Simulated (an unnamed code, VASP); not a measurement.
**Cross-check of SnTe between VASP and the unnamed code**

One calculation is typed for both programs; each brings its own data sets. How far apart do they land? The cell is taken from a series of runs on this material, whose earlier steps may have relaxed, scaled, displaced or heated it; both programs get it as it stands.

Calculated with the unnamed code; plane waves, with VASP 6.6.1 beside it; LDA.

## (1) The structure

The structure is orthorhombic, space group Immm (No. 71). The conventional cell has a = 4.383 Å, b = 4.453 Å, c = 6.235 Å, α = 90.00°, β = 90.00°, γ = 90.00°. Sn has 6 Te at 3.12 Å nearest. Nearest to Te lie 6 Sn at 3.12 Å. Farther neighbours and most contacts between anions are not listed.

## (2) VASP: zone-centre phonons, LDA

Second derivatives magnify differences that forces hide, and they need a tight electronic threshold.

Lines of VASP's logs that name or quote its potential files are left out.

File INCAR:

```
SYSTEM = SnTe
PREC = Accurate
ENCUT = 500
EDIFF = 1E-08
NELM = 120
ISMEAR = 0
SIGMA = 0.01
LREAL = .FALSE.
ALGO = Normal
GGA = PW92
NBANDS = 16
LORBIT = 11
LWAVE = .FALSE.
LCHARG = .FALSE.
ISIF = 2
IBRION = 8
LASPH = .TRUE.
GGA_COMPAT = .FALSE.
EFERMI = MIDGAP
KPAR = 2
```

File POSCAR:

```
SnTe
1.0
    0.0249102077      3.1241134726      3.1176147001
    3.1241134726      0.0249102077      3.1176147001
    3.1490236803      3.1490236803      0.0000000000
Sn Te
1 1
Direct
    0.0000000000      0.0000000000      0.0000000000
    0.5000000000      0.5000000000      0.5000000000
```

File KPOINTS:

```
Automatic mesh
0
Gamma
12 12 12
0 0 0
```

Potentials, in the order of the species: Sn_d and Te (LDA family, release 64).

Run with:

```
mpirun -np 2 vasp_std
```

Numbers of over 12 decimals in the logs are rounded to 6 here.

The program printed:

```text
[banner, memory and clock lines left out]
running    2 mpi-ranks, on    1 nodes
 distrk:  each k-point on    1 cores,    2 groups
 distr:  one band on    1 cores,    1 groups

 POSCAR found type information on POSCAR SnTe
 POSCAR found :  2 types and       2 ions
|                                                                             |
|               ----> ADVICE to this user running VASP <----                  |
|                                                                             |
|     You enforced a specific xc type in the INCAR file but a different       |
|     [... a line on the potential file left out ...]
|     I HOPE YOU KNOW WHAT YOU ARE DOING!                                     |
|                                                                             |

 LDA part: xc-table for (Slater(with rela. corr.)+PW92), standard interpolation
 POSCAR, INCAR and KPOINTS ok, starting setup
 FFT: planning ... GRIDC
 FFT: planning ... GRID_SOFT
 FFT: planning ... GRID
 WAVECAR not read
 entering main loop
       N       E                     dE             d eps       ncg     rms          rms(c)
DAV:   1     0.123967597656E+03    0.12397E+03   -0.94461E+03  9048   0.141E+03
DAV:   2     0.165774597236E+01   -0.12231E+03   -0.11961E+03  9816   0.356E+02
DAV:   3    -0.859118795590E+01   -0.10249E+02   -0.10188E+02 11304   0.890E+01
DAV:   4    -0.886955622540E+01   -0.27837E+00   -0.27832E+00 10912   0.161E+01
DAV:   5    -0.888175045328E+01   -0.12194E-01   -0.12194E-01 13272   0.310E+00    0.490E+00
DAV:   6    -0.882863077836E+01    0.53120E-01   -0.11165E-01 13040   0.239E+00    0.309E+00
DAV:   7    -0.882409657551E+01    0.45342E-02   -0.40585E-02 11936   0.108E+00    0.701E-01
DAV:   8    -0.882317485868E+01    0.92172E-03   -0.65950E-03 11440   0.663E-01    0.143E-01
DAV:   9    -0.882320583489E+01   -0.30976E-04   -0.57756E-04 12768   0.222E-01    0.477E-02
DAV:  10    -0.882318530982E+01    0.20525E-04   -0.65837E-05 11896   0.723E-02    0.234E-02
DAV:  11    -0.882318505574E+01    0.25408E-06   -0.25882E-05 11920   0.396E-02    0.184E-02
DAV:  12    -0.882318468687E+01    0.36887E-06   -0.23273E-06 11376   0.113E-02    0.107E-02
DAV:  13    -0.882318466780E+01    0.19067E-07   -0.13699E-07 11824   0.219E-03    0.629E-03
DAV:  14    -0.882318463419E+01    0.33610E-07   -0.82494E-08 11472   0.369E-03    0.312E-03
DAV:  15    -0.882318463150E+01    0.26957E-08   -0.28634E-08 10376   0.897E-04
   1 F= -.88231846E+01 E0= -.88231846E+01  d E =-.583411E-18
 Linear response reoptimize wavefunctions to high precision
DAV:   1    -0.882318463142E+01    0.75943E-10   -0.15464E-09  8280   0.295E-04
DAV:   2    -0.882318463145E+01   -0.27285E-10   -0.16014E-10  6208   0.904E-05
 Linear response DOF=           4
 Linear response progress:
  Degree of freedom:   1/  4
       N       E                     dE             d eps       ncg     rms          rms(c)
RMM:   1    -0.217644768818E+00   -0.21764E+00    0.33517E-01 18397   0.107E+01
RMM:   2    -0.223061432849E+00   -0.54167E-02   -0.12019E-02 27003   0.880E-01    0.828E-02
RMM:   3    -0.222929137521E+00    0.13230E-03   -0.93796E-04 29812   0.245E-01    0.436E-02
RMM:   4    -0.222676355213E+00    0.25278E-03   -0.83995E-05 29788   0.734E-02    0.821E-03
RMM:   5    -0.222673069139E+00    0.32861E-05   -0.75778E-06 30818   0.224E-02    0.382E-03
RMM:   6    -0.222678702884E+00   -0.56337E-05   -0.12210E-06 30409   0.774E-03    0.138E-03
RMM:   7    -0.222678911058E+00   -0.20817E-06   -0.32162E-07 31127   0.304E-03    0.759E-04
RMM:   8    -0.222676599969E+00    0.23111E-05    0.15068E-07 30237   0.134E-03    0.164E-04
RMM:   9    -0.222676435059E+00    0.16491E-06    0.30062E-07 31901   0.606E-04    0.204E-04
RMM:  10    -0.222676330153E+00    0.10491E-06    0.48151E-07 32141   0.294E-04    0.207E-04
RMM:  11    -0.222676339169E+00   -0.90162E-08    0.36051E-07 32402   0.159E-04    0.372E-04
RMM:  12    -0.222676021704E+00    0.31746E-06    0.17752E-07 28810   0.963E-05    0.949E-05
RMM:  13    -0.222675860411E+00    0.16129E-06    0.88313E-08 31433   0.620E-05    0.280E-05
RMM:  14    -0.222675818912E+00    0.41499E-07    0.35648E-08 32342   0.384E-05    0.491E-05
RMM:  15    -0.222675816315E+00    0.25978E-08    0.18600E-08 31501   0.282E-05    0.174E-05
 first order change of Fermi-energy   0.15975E-03
 force on displaced ion       1 direction 1 :  -0.206   0.084   0.000
 Linear response progress:
  Degree of freedom:   2/  4
       N       E                     dE             d eps       ncg     rms          rms(c)
RMM:   1    -0.217704507376E+00   -0.21770E+00    0.33327E-01 10841   0.106E+01
RMM:   2    -0.223089176427E+00   -0.53847E-02   -0.12010E-02 15789   0.879E-01    0.841E-02
RMM:   3    -0.222950719027E+00    0.13846E-03   -0.93168E-04 17391   0.244E-01    0.444E-02
RMM:   4    -0.222693537957E+00    0.25718E-03   -0.85090E-05 17412   0.735E-02    0.808E-03
RMM:   5    -0.222691468314E+00    0.20696E-05   -0.75336E-06 17948   0.223E-02    0.382E-03
RMM:   6    -0.222697293649E+00   -0.58253E-05   -0.12377E-06 17719   0.777E-03    0.136E-03
RMM:   7    -0.222697267774E+00    0.25875E-07   -0.28770E-07 18207   0.305E-03    0.784E-04
RMM:   8    -0.222695052732E+00    0.22150E-05    0.19456E-07 17689   0.134E-03    0.169E-04
RMM:   9    -0.222694832215E+00    0.22052E-06    0.24527E-07 18696   0.613E-04    0.222E-04
RMM:  10    -0.222694717394E+00    0.11482E-06    0.37728E-07 18770   0.299E-04    0.215E-04
RMM:  11    -0.222694755213E+00   -0.37819E-07    0.41041E-07 19207   0.159E-04    0.381E-04
RMM:  12    -0.222694420198E+00    0.33501E-06    0.19405E-07 16945   0.983E-05    0.947E-05
RMM:  13    -0.222694278632E+00    0.14157E-06    0.10154E-07 18534   0.606E-05    0.119E-05
RMM:  14    -0.222694237331E+00    0.41301E-07    0.38831E-08 18881   0.371E-05    0.348E-05
RMM:  15    -0.222694228286E+00    0.90450E-08    0.22883E-08 18281   0.267E-05    0.144E-05
 first order change of Fermi-energy  -0.92160E-04
 force on displaced ion       1 direction 3 :  -0.000  -0.000  -0.252
 Linear response progress:
  Degree of freedom:   3/  4
       N       E                     dE             d eps       ncg     rms          rms(c)
RMM:   1    -0.480068444828E-01   -0.48007E-01    0.63738E-02 33005   0.883E-01
RMM:   2    -0.484412800306E-01   -0.43444E-03   -0.20383E-03 28748   0.222E-01    0.669E-02
RMM:   3    -0.485924035283E-01   -0.15112E-03   -0.16792E-04 29089   0.638E-02    0.483E-02
RMM:   4    -0.488197468709E-01   -0.22734E-03   -0.25534E-05 28725   0.314E-02    0.566E-03
RMM:   5    -0.488267370311E-01   -0.69902E-05   -0.10462E-06 29678   0.762E-03    0.298E-03
RMM:   6    -0.488269657117E-01   -0.22868E-06   -0.94803E-08 29092   0.217E-03    0.715E-04
RMM:   7    -0.488254751547E-01    0.14906E-05    0.69003E-10 29808   0.457E-04    0.124E-04
RMM:   8    -0.488256346680E-01   -0.15951E-06   -0.11116E-08 28688   0.150E-04    0.414E-05
RMM:   9    -0.488256023035E-01    0.32365E-07    0.18743E-07 31404   0.530E-05    0.193E-05
RMM:  10    -0.488256337210E-01   -0.31417E-07    0.33656E-07 31656   0.190E-05    0.286E-06
RMM:  11    -0.488256145840E-01    0.19137E-07   -0.11439E-08 28988   0.104E-05    0.109E-06
RMM:  12    -0.488256139190E-01    0.66496E-09   -0.41616E-08 21739   0.813E-06    0.450E-07
 first order change of Fermi-energy  -0.23574E-03
 force on displaced ion       2 direction 1 :  -0.186   0.088   0.000
 Linear response progress:
  Degree of freedom:   4/  4
       N       E                     dE             d eps       ncg     rms          rms(c)
RMM:   1    -0.479859265259E-01   -0.47986E-01    0.64260E-02 19236   0.885E-01
RMM:   2    -0.484483587500E-01   -0.46243E-03   -0.20383E-03 16844   0.222E-01    0.679E-02
RMM:   3    -0.485996320079E-01   -0.15127E-03   -0.16678E-04 17034   0.637E-02    0.490E-02
RMM:   4    -0.488285966862E-01   -0.22896E-03   -0.25799E-05 16831   0.316E-02    0.569E-03
RMM:   5    -0.488352361051E-01   -0.66394E-05   -0.10645E-06 17421   0.768E-03    0.301E-03
RMM:   6    -0.488354667305E-01   -0.23063E-06   -0.96150E-08 17033   0.218E-03    0.719E-04
RMM:   7    -0.488340207465E-01    0.14460E-05   -0.10425E-08 17460   0.458E-04    0.123E-04
RMM:   8    -0.488341630343E-01   -0.14229E-06   -0.11301E-07 16855   0.150E-04    0.404E-05
RMM:   9    -0.488341271586E-01    0.35876E-07    0.22121E-07 18300   0.525E-05    0.196E-05
RMM:  10    -0.488341625294E-01   -0.35371E-07    0.34708E-07 18443   0.186E-05    0.285E-06
RMM:  11    -0.488341429594E-01    0.19570E-07    0.14865E-09 16895   0.100E-05    0.116E-06
RMM:  12    -0.488341424311E-01    0.52824E-09   -0.31461E-08 12880   0.766E-06    0.447E-07
 first order change of Fermi-energy   0.15131E-03
 force on displaced ion       2 direction 3 :  -0.000  -0.000  -0.235
 Linear response finished
```

Hardware: 2 MPI ranks of Intel Xeon Platinum 8259CL at 2.50GHz (Skylake/Cascade Lake), shared host.

From OUTCAR (step 2):

```text
ion  position               nearest neighbor table
   1  0.000  0.000  0.000-   2 3.12   2 3.12   2 3.12   2 3.12   2 3.12   2 3.12
   2  0.500  0.500  0.500-   1 3.12   1 3.12   1 3.12   1 3.12   1 3.12   1 3.12

  LATTYP: Found a body centered orthorhombic cell.
 ALAT       =     4.3829352898
 B/A-ratio  =     1.0160752333
 C/A-ratio  =     1.4226149801

 Subroutine GETGRP returns: Found  8 space group operations
 (whereof  8 operations were pure point group operations)

The static configuration has the point symmetry D_2h.

 Found    280 irreducible k-points:

   k-points           NKPTS =    280   k-points in BZ     NKDIM =    280   number of bands    NBANDS=     16

   dimension x,y,z NGX =    32 NGY =   32 NGZ =   32
   dimension x,y,z NGXF=    64 NGYF=   64 NGZF=   64

   ENCUT  =  500.0 eV  36.75 Ry    6.06 a.u.   8.05  8.05  8.12*2*pi/ulx,y,z

   NELECT =      20.0000    total number of electrons

 k-points in reciprocal lattice and weights: Automatic mesh
   0.00000000  0.00000000  0.00000000       0.001
   0.08333333  0.00000000  0.00000000       0.002
   0.16666667  0.00000000  0.00000000       0.002
   0.25000000 -0.00000000  0.00000000       0.002
   0.33333333  0.00000000  0.00000000       0.002
   0.41666667  0.00000000  0.00000000       0.002
   0.50000000 -0.00000000  0.00000000       0.001
   0.08333333  0.08333333  0.00000000       0.001
   0.16666667  0.08333333  0.00000000       0.002
[...]
0.25000000  0.25000000  0.50000000       0.001
  -0.25000000  0.25000000  0.50000000       0.001

 average (electrostatic) potential at core
       1-100.0920       2 -88.4376

  Total       -0.0893539     -0.0893539      0.0223967     -0.1104188      0.0000000      0.0000000
  in kB       -2.3525881     -2.3525881      0.5896799     -2.9072011      0.0000000      0.0000000
  external PRESSURE =      -1.3718321 kB  Pullay stress =       0.0000000 kB

  energy-cutoff  :      500.00
  volume of cell :       60.85
      direct lattice vectors                 reciprocal lattice vectors
     0.024910208  3.124113473  3.117614700    -0.161331787  0.161331787  0.160379023
     3.124113473  0.024910208  3.117614700     0.161331787 -0.161331787  0.160379023
     3.149023680  3.149023680  0.000000000     0.158779371  0.158779371 -0.160379023

 POSITION                                       TOTAL-FORCE (eV/Angst)
 -----------------------------------------------------------------------------------
      0.00000      0.00000      0.00000        -0.000000      0.000000      0.000000
      3.14902      3.14902      3.11761         0.000000     -0.000000      0.000000
 -----------------------------------------------------------------------------------
    total drift:                                0.000000     -0.000000     -0.000000

 Eigenvectors and eigenvalues of the dynamical matrix
 ----------------------------------------------------

   1 f  =    1.059315 THz     6.655874 2PiTHz   35.334951 cm-1     4.380974 meV
             X         Y         Z           dx          dy          dz
      0.000000  0.000000  0.000000     0.516164   -0.516164   -0.000000
      3.149024  3.149024  3.117615    -0.483296    0.483296   -0.000000

   2 f  =    0.984039 THz     6.182898 2PiTHz   32.824001 cm-1     4.069656 meV
             X         Y         Z           dx          dy          dz
      0.000000  0.000000  0.000000     0.000000    0.000000    0.731986
      3.149024  3.149024  3.117615    -0.000000   -0.000000   -0.681320

   3 f  =    0.663676 THz     4.169997 2PiTHz   22.137835 cm-1     2.744741 meV
             X         Y         Z           dx          dy          dz
      0.000000  0.000000  0.000000     0.534660    0.534660   -0.000000
      3.149024  3.149024  3.117615    -0.462751   -0.462751    0.000000

   4 f/i=    0.015704 THz     0.098670 2PiTHz    0.523823 cm-1     0.064946 meV
             X         Y         Z           dx          dy          dz
      0.000000  0.000000  0.000000     0.483296   -0.483296    0.000000
      3.149024  3.149024  3.117615     0.516164   -0.516164    0.000000

   5 f/i=    0.017502 THz     0.109965 2PiTHz    0.583789 cm-1     0.072381 meV
             X         Y         Z           dx          dy          dz
      0.000000  0.000000  0.000000    -0.000000    0.000000    0.681320
      3.149024  3.149024  3.117615    -0.000000    0.000000    0.731986

   6 f/i=    0.035821 THz     0.225071 2PiTHz    1.194865 cm-1     0.148144 meV
             X         Y         Z           dx          dy          dz
      0.000000  0.000000  0.000000     0.462751    0.462751   -0.000000
      3.149024  3.149024  3.117615     0.534660    0.534660   -0.000000

 ELASTIC MODULI CONTR FROM IONIC RELAXATION (kBar)
 Direction    XX          YY          ZZ          XY          YZ          ZX
 --------------------------------------------------------------------------------
 XX           0.0000      0.0000      0.0000      0.0000      0.0000      0.0000
 YY           0.0000      0.0000      0.0000      0.0000      0.0000      0.0000
 ZZ           0.0000      0.0000      0.0000      0.0000      0.0000      0.0000
 XY           0.0000      0.0000      0.0000      0.0000      0.0000      0.0000
 YZ           0.0000      0.0000      0.0000      0.0000      0.0000      0.0000
 ZX           0.0000      0.0000      0.0000      0.0000      0.0000      0.0000
 --------------------------------------------------------------------------------
```

(Part 1 of 2 ends here.)

[Lines on the potential files, build, host, timing and source positions are cut from VASP's logs without a mark.]

[Logs are printed without paths, hosts, clocks, repeated set-up lines and the standing remarks that a program may print on its own settings, such as how far it seeks lower states.]

[Hosts, paths, dates, database ids (printed as entryN), source tags and the programs' standing remarks are cut or masked in the printed files.]

[VASP runs that did not converge can be left out without a line of their own.]
